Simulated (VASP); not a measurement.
# A VASP study of LaAsRuO (AM05): structure first, properties next, part 5 of 8

Aim: relax LaAsRuO, then compute properties on the relaxed cell. The start is a computed cell from the Materials Project.

VASP 6.6.1; AM05, no spin polarisation; plane waves and PAW (La, As, Ru_pv, O).

Still holding for the runs below: This run has no spin polarisation, although Ru can carry a moment.

So far. Step 5 (Bands along the symmetry lines (AM05)): There is no gap at this level. Step 6 (Total and projected DOS (AM05)): The finer mesh and the other smearing move the Fermi level by -0.01 eV from the 5×5×3 run, a small shift, which tests the Fermi level alone. Of the states within 0.3 eV of the Fermi level, the largest shares in the PAW spheres are Ru d 46 % and As p 9 %. The rest lies in smaller channels or between the spheres.

### Step 7. Vibrations at Γ (AM05)

Zone-centre modes test whether the atoms sit at a minimum within this cell. IBRION = 8 takes the force constants from linear response, which needs tightly converged orbitals.

File INCAR:

```
SYSTEM = LaAsRuO
PREC = Accurate
ENCUT = 520
EDIFF = 1E-08
NELM = 100
ISMEAR = 1
SIGMA = 0.2
LREAL = .FALSE.
ALGO = Normal
GGA = AM
NBANDS = 44
LASPH = .TRUE.
LORBIT = 11
LWAVE = .FALSE.
LCHARG = .FALSE.
KPAR = 4
IBRION = 8
ISIF = 2
```

File POSCAR:

```
LaAsRuO
1.0
    4.1233174851      0.0000000000      0.0000000000
    0.0000000000      4.1233174851      0.0000000000
    0.0000000000      0.0000000000      8.8611824229
La As Ru O
2 2 2 2
Direct
    0.0000000000      0.5000000000      0.7899150141
    0.5000000000      0.0000000000      0.2100849859
    0.0000000000      0.5000000000      0.4394266647
    0.5000000000      0.0000000000      0.5605733353
    0.0000000000      0.0000000000      0.0000000000
    0.5000000000      0.5000000000      0.0000000000
    0.0000000000      0.0000000000      0.5000000000
    0.5000000000      0.5000000000      0.5000000000
```

File KPOINTS:

```
Automatic mesh
0
Gamma
7 7 4
0 0 0
```

Potentials, in the order of the species: La, As, Ru_pv and O (PBE family, release 64).

Run with:

```sh
mpirun -np 4 vasp_std
```

Output:

```text
[... set-up lines as in an earlier step ...]
 entering main loop
       N       E                     dE             d eps       ncg     rms          rms(c)
DAV:   1     0.976534084451E+03    0.97653E+03   -0.30912E+04  2832   0.232E+03
DAV:   2     0.147575470367E+03   -0.82896E+03   -0.80379E+03  3096   0.502E+02
DAV:   3    -0.146453118861E+02   -0.16222E+03   -0.15705E+03  3888   0.237E+02
DAV:   4    -0.505055978438E+02   -0.35860E+02   -0.34425E+02  4888   0.736E+01
DAV:   5    -0.554724413902E+02   -0.49668E+01   -0.48632E+01  4944   0.278E+01    0.142E+01
DAV:   6    -0.527733436062E+02    0.26991E+01   -0.81176E+01  4232   0.212E+01    0.129E+01
DAV:   7    -0.516628714453E+02    0.11105E+01   -0.32225E+01  4432   0.266E+01    0.739E+00
DAV:   8    -0.508607919053E+02    0.80208E+00   -0.70343E+00  4840   0.121E+01    0.324E+00
DAV:   9    -0.508419165752E+02    0.18875E-01   -0.88839E-01  4576   0.421E+00    0.110E+00
DAV:  10    -0.508116544072E+02    0.30262E-01   -0.17089E-01  4656   0.221E+00    0.388E-01
DAV:  11    -0.508123664850E+02   -0.71208E-03   -0.27631E-02  4728   0.845E-01    0.253E-01
DAV:  12    -0.508122184291E+02    0.14806E-03   -0.20437E-03  4576   0.289E-01    0.905E-02
DAV:  13    -0.508121824321E+02    0.35997E-04   -0.14451E-03  4784   0.192E-01    0.327E-02
DAV:  14    -0.508121988898E+02   -0.16458E-04   -0.14643E-04  5008   0.718E-02    0.174E-02
DAV:  15    -0.508122076469E+02   -0.87572E-05   -0.34930E-05  4728   0.299E-02    0.830E-03
DAV:  16    -0.508122079779E+02   -0.33096E-06   -0.10543E-05  4832   0.152E-02    0.332E-03
DAV:  17    -0.508122082954E+02   -0.31754E-06   -0.20775E-06  5120   0.609E-03    0.167E-03
DAV:  18    -0.508122083683E+02   -0.72841E-07   -0.69308E-07  5016   0.391E-03    0.958E-04
DAV:  19    -0.508122083434E+02    0.24923E-07   -0.10895E-07  3896   0.167E-03    0.286E-04
DAV:  20    -0.508122083502E+02   -0.68403E-08   -0.12372E-08  2104   0.101E-03
   1 F= -.50812208E+02 E0= -.50806341E+02  d E =-.176013E-01
 Linear response reoptimize wavefunctions to high precision
DAV:   1    -0.508122083435E+02    0.66775E-08   -0.45148E-09  2016   0.757E-04
DAV:   2    -0.508122083437E+02   -0.18008E-09   -0.13050E-09  1680   0.510E-04
DAV:   3    -0.508122083438E+02   -0.10550E-09   -0.79641E-10  1680   0.380E-04
 Linear response DOF=           8
 Linear response progress:
  Degree of freedom:   1/  8
       N       E                     dE             d eps       ncg     rms          rms(c)
RMM:   1    -0.270775195122E+00   -0.27078E+00   -0.52217E-01  6425   0.218E+01
RMM:   2    -0.263289087763E+00    0.74861E-02   -0.95258E-02  9769   0.131E+00    0.115E-01
RMM:   3    -0.266759996711E+00   -0.34709E-02   -0.30687E-02 12070   0.436E-01    0.730E-02
RMM:   4    -0.267525448057E+00   -0.76545E-03   -0.43433E-03 12550   0.156E-01    0.553E-02
RMM:   5    -0.268526320312E+00   -0.10009E-02   -0.11633E-03 11554   0.106E-01    0.259E-02
RMM:   6    -0.268776822589E+00   -0.25050E-03   -0.56312E-04 11970   0.660E-02    0.219E-02
RMM:   7    -0.268879267463E+00   -0.10244E-03   -0.21611E-04 12241   0.377E-02    0.102E-02
RMM:   8    -0.268911476044E+00   -0.32209E-04   -0.89960E-05 12995   0.204E-02    0.900E-03
RMM:   9    -0.268952975937E+00   -0.41500E-04   -0.30706E-05 12282   0.135E-02    0.446E-03
RMM:  10    -0.268989965574E+00   -0.36990E-04   -0.11799E-05 12830   0.863E-03    0.230E-03
RMM:  11    -0.268994921843E+00   -0.49563E-05   -0.53013E-06 12931   0.559E-03    0.106E-03
RMM:  12    -0.269000819497E+00   -0.58977E-05   -0.23674E-06 13150   0.376E-03    0.559E-04
RMM:  13    -0.269006485871E+00   -0.56664E-05   -0.29589E-06 12544   0.307E-03    0.158E-04
RMM:  14    -0.269007262455E+00   -0.77658E-06   -0.17068E-06 13037   0.257E-03    0.915E-05
RMM:  15    -0.269007283354E+00   -0.20899E-07   -0.12808E-06 12491   0.233E-03    0.497E-05
RMM:  16    -0.269007638441E+00   -0.35509E-06   -0.78185E-07 12797   0.217E-03    0.269E-05
RMM:  17    -0.269007845712E+00   -0.20727E-06   -0.63078E-07 12511   0.211E-03    0.324E-05
RMM:  18    -0.269008337435E+00   -0.49172E-06   -0.37386E-07 12246   0.207E-03    0.292E-05
RMM:  19    -0.269008171941E+00    0.16549E-06   -0.32146E-07 12739   0.205E-03    0.180E-05
RMM:  20    -0.269008259172E+00   -0.87231E-07   -0.21795E-07 12525   0.203E-03    0.114E-05
RMM:  21    -0.269008346683E+00   -0.87510E-07   -0.21043E-07 12644   0.203E-03    0.424E-06
RMM:  22    -0.269008361757E+00   -0.15075E-07   -0.16412E-07 12533   0.203E-03    0.408E-06
RMM:  23    -0.269008360612E+00    0.11452E-08   -0.11305E-07 12631   0.203E-03    0.470E-06
RMM:  24    -0.269008308323E+00    0.52289E-07   -0.12179E-07 12535   0.203E-03    0.138E-05
RMM:  25    -0.269008319888E+00   -0.11565E-07   -0.12524E-07 12882   0.202E-03    0.974E-06
RMM:  26    -0.269008355212E+00   -0.35324E-07   -0.13025E-07 12796   0.202E-03    0.646E-06
RMM:  27    -0.269008357502E+00   -0.22893E-08   -0.12392E-07 13095   0.202E-03    0.506E-06
RMM:  28    -0.269008359680E+00   -0.21789E-08   -0.13816E-07 13047   0.202E-03    0.716E-06
RMM:  29    -0.269008356641E+00    0.30399E-08   -0.14098E-07 13114   0.202E-03    0.592E-06
RMM:  30    -0.269008360464E+00   -0.38232E-08   -0.15209E-07 13048   0.202E-03    0.713E-06
[...]
RMM:  37    -0.269008370035E+00   -0.11673E-09   -0.17680E-07 13550   0.202E-03    0.525E-06
RMM:  38    -0.269008370315E+00   -0.27960E-09   -0.17512E-07 13551   0.202E-03    0.695E-06
RMM:  39    -0.269008370197E+00    0.11776E-09   -0.17902E-07 13658   0.202E-03    0.539E-06
RMM:  40    -0.269008369879E+00    0.31759E-09   -0.18076E-07 13639   0.202E-03    0.702E-06
RMM:  41    -0.269008370228E+00   -0.34830E-09   -0.19186E-07 13732   0.202E-03    0.554E-06
RMM:  42    -0.269008370038E+00    0.18957E-09   -0.18976E-07 13722   0.202E-03    0.705E-06
RMM:  43    -0.269008370276E+00   -0.23788E-09   -0.20039E-07 13781   0.202E-03    0.568E-06
RMM:  44    -0.269008369863E+00    0.41294E-09   -0.19684E-07 13809   0.202E-03    0.707E-06
RMM:  45    -0.269008370117E+00   -0.25424E-09   -0.20841E-07 13865   0.202E-03    0.580E-06
RMM:  46    -0.269008369992E+00    0.12493E-09   -0.20510E-07 13880   0.202E-03    0.709E-06
RMM:  47    -0.269008370476E+00   -0.48396E-09   -0.21617E-07 13929   0.202E-03    0.589E-06
RMM:  48    -0.269008370203E+00    0.27386E-09   -0.20914E-07 13985   0.202E-03    0.692E-06
 first order change of Fermi-energy  -0.12085E-03
 force on displaced ion       1 direction 1 :   0.369   0.000  -0.001
 Linear response progress:
  Degree of freedom:   2/  8
       N       E                     dE             d eps       ncg     rms          rms(c)
[...]
RMM:   4    -0.677032740450E+00   -0.44283E-03   -0.36193E-03 11496   0.139E-01    0.407E-02
RMM:   5    -0.677162183880E+00   -0.12944E-03   -0.38902E-04 10484   0.736E-02    0.376E-02
RMM:   6    -0.677164897006E+00   -0.27131E-05   -0.15430E-04 10501   0.471E-02    0.104E-02
RMM:   7    -0.677145658719E+00    0.19238E-04   -0.81891E-05 12158   0.182E-02    0.634E-03
RMM:   8    -0.677140950450E+00    0.47083E-05   -0.18859E-05 11801   0.995E-03    0.395E-03
RMM:   9    -0.677133066399E+00    0.78841E-05   -0.10311E-05 11464   0.715E-03    0.165E-03
RMM:  10    -0.677136211452E+00   -0.31451E-05   -0.38438E-06 11778   0.482E-03    0.941E-04
RMM:  11    -0.677137714618E+00   -0.15032E-05   -0.32214E-06 12433   0.327E-03    0.332E-04
RMM:  12    -0.677137977795E+00   -0.26318E-06   -0.11805E-06 12390   0.270E-03    0.162E-04
RMM:  13    -0.677138449726E+00   -0.47193E-06   -0.13369E-06 12252   0.238E-03    0.486E-05
RMM:  14    -0.677138634847E+00   -0.18512E-06   -0.68624E-07 12389   0.216E-03    0.478E-05
RMM:  15    -0.677138990823E+00   -0.35598E-06   -0.72595E-07 12194   0.205E-03    0.241E-05
RMM:  16    -0.677139407459E+00   -0.41664E-06   -0.27462E-07 12393   0.197E-03    0.247E-05
RMM:  17    -0.677139231819E+00    0.17564E-06   -0.43926E-07 12231   0.190E-03    0.241E-05
RMM:  18    -0.677139332169E+00   -0.10035E-06   -0.26586E-07 12592   0.184E-03    0.208E-05
 first order change of Fermi-energy   0.14353E-03
 force on displaced ion       5 direction 1 :  -0.885   0.000   0.047
 Linear response progress:
  Degree of freedom:   6/  8
       N       E                     dE             d eps       ncg     rms          rms(c)
RMM:   1    -0.580346484033E+00   -0.58035E+00    0.54578E+00  5292   0.323E+01
RMM:   2    -0.688841510872E+00   -0.10850E+00   -0.42539E-01  7278   0.279E+00    0.203E-01
RMM:   3    -0.695489270887E+00   -0.66478E-02   -0.20521E-02  7153   0.569E-01    0.966E-02
RMM:   4    -0.695715700386E+00   -0.22643E-03   -0.42331E-03  8796   0.177E-01    0.438E-02
RMM:   5    -0.695713124526E+00    0.25759E-05   -0.75774E-04  8169   0.880E-02    0.419E-02
RMM:   6    -0.695702138185E+00    0.10986E-04   -0.27214E-04  8340   0.561E-02    0.131E-02
RMM:   7    -0.695722369897E+00   -0.20232E-04   -0.15592E-04  8955   0.275E-02    0.809E-03
RMM:   8    -0.695724293384E+00   -0.19235E-05   -0.51692E-05  8891   0.179E-02    0.761E-03
RMM:   9    -0.695721968567E+00    0.23248E-05   -0.26363E-05  8774   0.121E-02    0.185E-03
RMM:  10    -0.695726123176E+00   -0.41546E-05   -0.13302E-05  9748   0.619E-03    0.116E-03
RMM:  11    -0.695731216101E+00   -0.50929E-05   -0.64313E-06  9499   0.439E-03    0.408E-04
RMM:  12    -0.695732813832E+00   -0.15977E-05   -0.42209E-06  9945   0.313E-03    0.227E-04
RMM:  13    -0.695732995245E+00   -0.18141E-06   -0.29793E-06  9822   0.278E-03    0.167E-04
RMM:  14    -0.695733602932E+00   -0.60769E-06   -0.18033E-06  9926   0.246E-03    0.959E-05
RMM:  15    -0.695733788377E+00   -0.18544E-06   -0.13074E-06  9912   0.231E-03    0.456E-05
RMM:  16    -0.695734020066E+00   -0.23169E-06   -0.94589E-07  9981   0.216E-03    0.295E-05
RMM:  17    -0.695734308390E+00   -0.28832E-06   -0.53259E-07  9902   0.208E-03    0.133E-05
RMM:  18    -0.695734430042E+00   -0.12165E-06   -0.50602E-07 10101   0.198E-03    0.213E-05
RMM:  19    -0.695734646087E+00   -0.21604E-06   -0.23560E-07  9878   0.194E-03    0.850E-06
RMM:  20    -0.695734733988E+00   -0.87901E-07   -0.57001E-08 10108   0.189E-03    0.789E-06
RMM:  21    -0.695734785342E+00   -0.51355E-07   -0.97051E-08 10021   0.185E-03    0.141E-05
RMM:  22    -0.695734915460E+00   -0.13012E-06   -0.46589E-08  9968   0.184E-03    0.380E-06
RMM:  23    -0.695734915357E+00    0.10304E-09   -0.23021E-08 10231   0.181E-03    0.817E-06
 first order change of Fermi-energy   0.22847E-02
 force on displaced ion       5 direction 3 :   0.000   0.000  -2.066
 Linear response progress:
  Degree of freedom:   7/  8
       N       E                     dE             d eps       ncg     rms          rms(c)
RMM:   1    -0.365387080413E+00   -0.36539E+00    0.42502E-01 11725   0.204E+00
RMM:   2    -0.361507685074E+00    0.38794E-02   -0.96335E-03  9188   0.490E-01    0.127E-01
RMM:   3    -0.363068573177E+00   -0.15609E-02   -0.35400E-03 11452   0.120E-01    0.861E-02
RMM:   4    -0.364445262349E+00   -0.13767E-02   -0.40079E-04 10752   0.674E-02    0.136E-02
RMM:   5    -0.364276760648E+00    0.16850E-03   -0.98095E-05 10961   0.317E-02    0.118E-02
RMM:   6    -0.364255279294E+00    0.21481E-04   -0.18153E-05 10844   0.171E-02    0.422E-03
RMM:   7    -0.364264080827E+00   -0.88015E-05   -0.83594E-06 11849   0.755E-03    0.283E-03
RMM:   8    -0.364265126325E+00   -0.10455E-05   -0.15488E-06 11365   0.466E-03    0.106E-03
RMM:   9    -0.364266560947E+00   -0.14346E-05   -0.71251E-07 11637   0.328E-03    0.677E-04
RMM:  10    -0.364269580315E+00   -0.30194E-05   -0.31457E-07 11904   0.240E-03    0.110E-04
RMM:  11    -0.364270107555E+00   -0.52724E-06   -0.28283E-07 12625   0.189E-03    0.697E-05
RMM:  12    -0.364270333380E+00   -0.22582E-06   -0.21217E-07 12017   0.181E-03    0.281E-05
RMM:  13    -0.364270462523E+00   -0.12914E-06   -0.22210E-07 12632   0.173E-03    0.122E-05
RMM:  14    -0.364270484879E+00   -0.22356E-07   -0.12894E-07 12181   0.173E-03    0.703E-06
RMM:  15    -0.364270504328E+00   -0.19449E-07   -0.96105E-08 12517   0.172E-03    0.319E-06
RMM:  16    -0.364270516501E+00   -0.12173E-07   -0.11726E-07 12055   0.172E-03    0.252E-06
RMM:  17    -0.364270520946E+00   -0.44456E-08   -0.98880E-09 12324   0.172E-03    0.122E-06
 first order change of Fermi-energy   0.49073E-04
 force on displaced ion       7 direction 1 :   3.254   0.000  -0.005
 Linear response progress:
  Degree of freedom:   8/  8
       N       E                     dE             d eps       ncg     rms          rms(c)
RMM:   1    -0.378324251755E+00   -0.37832E+00    0.31798E-01  9309   0.200E+00
RMM:   2    -0.373361324193E+00    0.49629E-02   -0.60350E-03  7131   0.374E-01    0.106E-01
RMM:   3    -0.374398670536E+00   -0.10373E-02   -0.14700E-03  8555   0.987E-02    0.607E-02
RMM:   4    -0.375200633290E+00   -0.80196E-03   -0.34422E-04  8526   0.569E-02    0.185E-02
RMM:   5    -0.375405267477E+00   -0.20463E-03   -0.60113E-05  8857   0.284E-02    0.986E-03
RMM:   6    -0.375429591480E+00   -0.24324E-04   -0.15311E-05  8832   0.179E-02    0.583E-03
RMM:   7    -0.375438637948E+00   -0.90465E-05   -0.57631E-06  9075   0.904E-03    0.251E-03
RMM:   8    -0.375439553498E+00   -0.91555E-06   -0.23401E-06  9346   0.547E-03    0.198E-03
RMM:   9    -0.375439110054E+00    0.44344E-06   -0.65788E-07  9292   0.350E-03    0.677E-04
RMM:  10    -0.375439122104E+00   -0.12050E-07   -0.35144E-07 10192   0.216E-03    0.270E-04
RMM:  11    -0.375440390929E+00   -0.12688E-05   -0.17305E-07  9527   0.174E-03    0.126E-04
RMM:  12    -0.375440885648E+00   -0.49472E-06   -0.14608E-07 10011   0.149E-03    0.747E-05
RMM:  13    -0.375441109119E+00   -0.22347E-06    0.11305E-07  9877   0.145E-03    0.455E-05
RMM:  14    -0.375441168653E+00   -0.59535E-07   -0.65004E-08  9871   0.140E-03    0.213E-05
RMM:  15    -0.375441138825E+00    0.29829E-07   -0.19770E-07 10067   0.138E-03    0.123E-05
RMM:  16    -0.375441128910E+00    0.99151E-08   -0.12840E-07 10016   0.137E-03    0.544E-06
RMM:  17    -0.375441136169E+00   -0.72593E-08   -0.27513E-07 10000   0.137E-03    0.272E-06
RMM:  18    -0.375441129775E+00    0.63935E-08   -0.18926E-07  9887   0.137E-03    0.207E-06
RMM:  19    -0.375441128061E+00    0.17143E-08   -0.21154E-07  9845   0.137E-03    0.172E-06
RMM:  20    -0.375441129432E+00   -0.13705E-08   -0.30351E-07  9493   0.137E-03    0.855E-07
RMM:  21    -0.375441130076E+00   -0.64395E-09   -0.22558E-07  9312   0.137E-03    0.103E-06
RMM:  22    -0.375441129868E+00    0.20762E-09   -0.30350E-07  9274   0.137E-03    0.828E-07
RMM:  23    -0.375441130341E+00   -0.47277E-09   -0.26143E-07  9407   0.137E-03    0.893E-07
 first order change of Fermi-energy  -0.90006E-04
 force on displaced ion       7 direction 3 :   0.000   0.000  -2.464
 Linear response finished
```

The job ended after 30 min (4 MPI ranks of AMD EPYC 9R45, shared host; peak memory 3.9 GiB; 2 h of CPU time).

(Part 5 of 8 ends here.)

[Lines on the potential files, build, host, timing and source positions are cut from VASP's logs without a mark.]

[Logs are printed without paths, hosts, clocks, repeated set-up lines and the standing remarks that a program may print on its own settings, such as how far it seeks lower states.]

[Hosts, paths, dates, database ids (printed as entryN), source tags and the programs' standing remarks are cut or masked in the printed files.]

[A measured line is paired with the nearest computed mode of its activity, which favours agreement.]

[In band tables of VASP the shares of atoms and orbitals are scaled to a sum of 1 inside the atoms' spheres.]
